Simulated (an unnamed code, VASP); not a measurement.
## Two plane-wave programs on Rb3Ba

INCAR

```
  ALGO = Normal
  EDIFF = 1E-7
  ENCUT = 520
  GGA = PE
  ISIF = 2
  ISMEAR = -1
  LASPH = True
  LCHARG = True
  LELF = True
  LREAL = False
  LVHAR = True
  LWAVE = False
  NBANDS = 26
  NELM = 80
  PREC = Accurate
  SIGMA = 0.05
```

The input KPOINTS:

```
k-points
0
Gamma
  6 6 6
```

The input POSCAR:

```
Rb3Ba
1.0
   -3.3714590000      3.3714590000      7.3713480000
    3.3714590000     -3.3714590000      7.3713480000
    3.3714590000      3.3714590000     -7.3713480000
Ba Rb
1 3
Direct
   -0.0010750000      0.0099840000      0.0022380000
    0.4999110000      0.5072160000      0.0055500000
    0.2465280000      0.7474440000      0.4998250000
    0.7468970000      0.2538180000      0.4963420000
```

input.yaml

```yaml
crystal:
  lattice:
    - [-3.371459, 3.371459, 7.371348]
    - [3.371459, -3.371459, 7.371348]
    - [3.371459, 3.371459, -7.371348]
  atoms:
    - { symbol: Ba, position: [-0.001075, 0.009984, 0.002238] }
    - { symbol: Rb, position: [0.499911, 0.507216, 0.00555] }
    - { symbol: Rb, position: [0.246528, 0.747444, 0.499825] }
    - { symbol: Rb, position: [0.746897, 0.253818, 0.496342] }
hamiltonian:
  xc: pbe
  pseudopotentials: { kind: paw }
kpoints:
  mp_grid: { grid: [6, 6, 6] }
scf:
  occupations: { method: fermi_dirac, width: 0.05 }
output:
  forces: true
  stress: true
  eigenvalues: true
```

Change from the starting cell: atoms moved at random, drawn with an rms of 0.05 Å.

Alike in both runs: task single point; functional PBE; k mesh 6 × 6 × 6; occupations fermi-dirac, width 0.05 eV; no spin polarisation.

|  | VASP | unnamed code |
| --- | --- | --- |
| version | VASP 6.6.1 | unnamed code |
| potentials or method | VASP PAW PBE potentials, release 64 (Ba_sv, Rb_sv) | unnamed-code PAW |
| plane-wave cutoff (eV) | 520 | 420 |
| valence electrons in the cell | 37 | 37 |

|  | VASP | unnamed code | unnamed code less VASP |
| --- | --- | --- | --- |
| gap on the k mesh at the Fermi level (eV) | none | none | - |
| pressure (GPa) | 0.0 | 0.0 | 0.00 |
| rms of the force components (eV/Å) | 0.017 | 0.017 | 0.0000 |

Atom by atom the forces differ by 0.000 eV/Å (rms over components). A gap of «none» marks a metal or a gap that the smearing closes.

Spin-orbit coupling is left out, which matters for the levels of Ba.

Time and hardware:

- unnamed code: 64 s of wall time on 2 threads of an Intel Xeon at 2.5 GHz (Skylake/Cascade Lake), started by `dft run input.yaml --threads 2 --pin off --max-ram 5120MiB --backend cpu --events-out ev --progress --plain --runs-dir out`.

Each run was timed once on a host shared with other jobs, which can slow it. A run may also have computed things that aren't shown. The unnamed code was a development build.
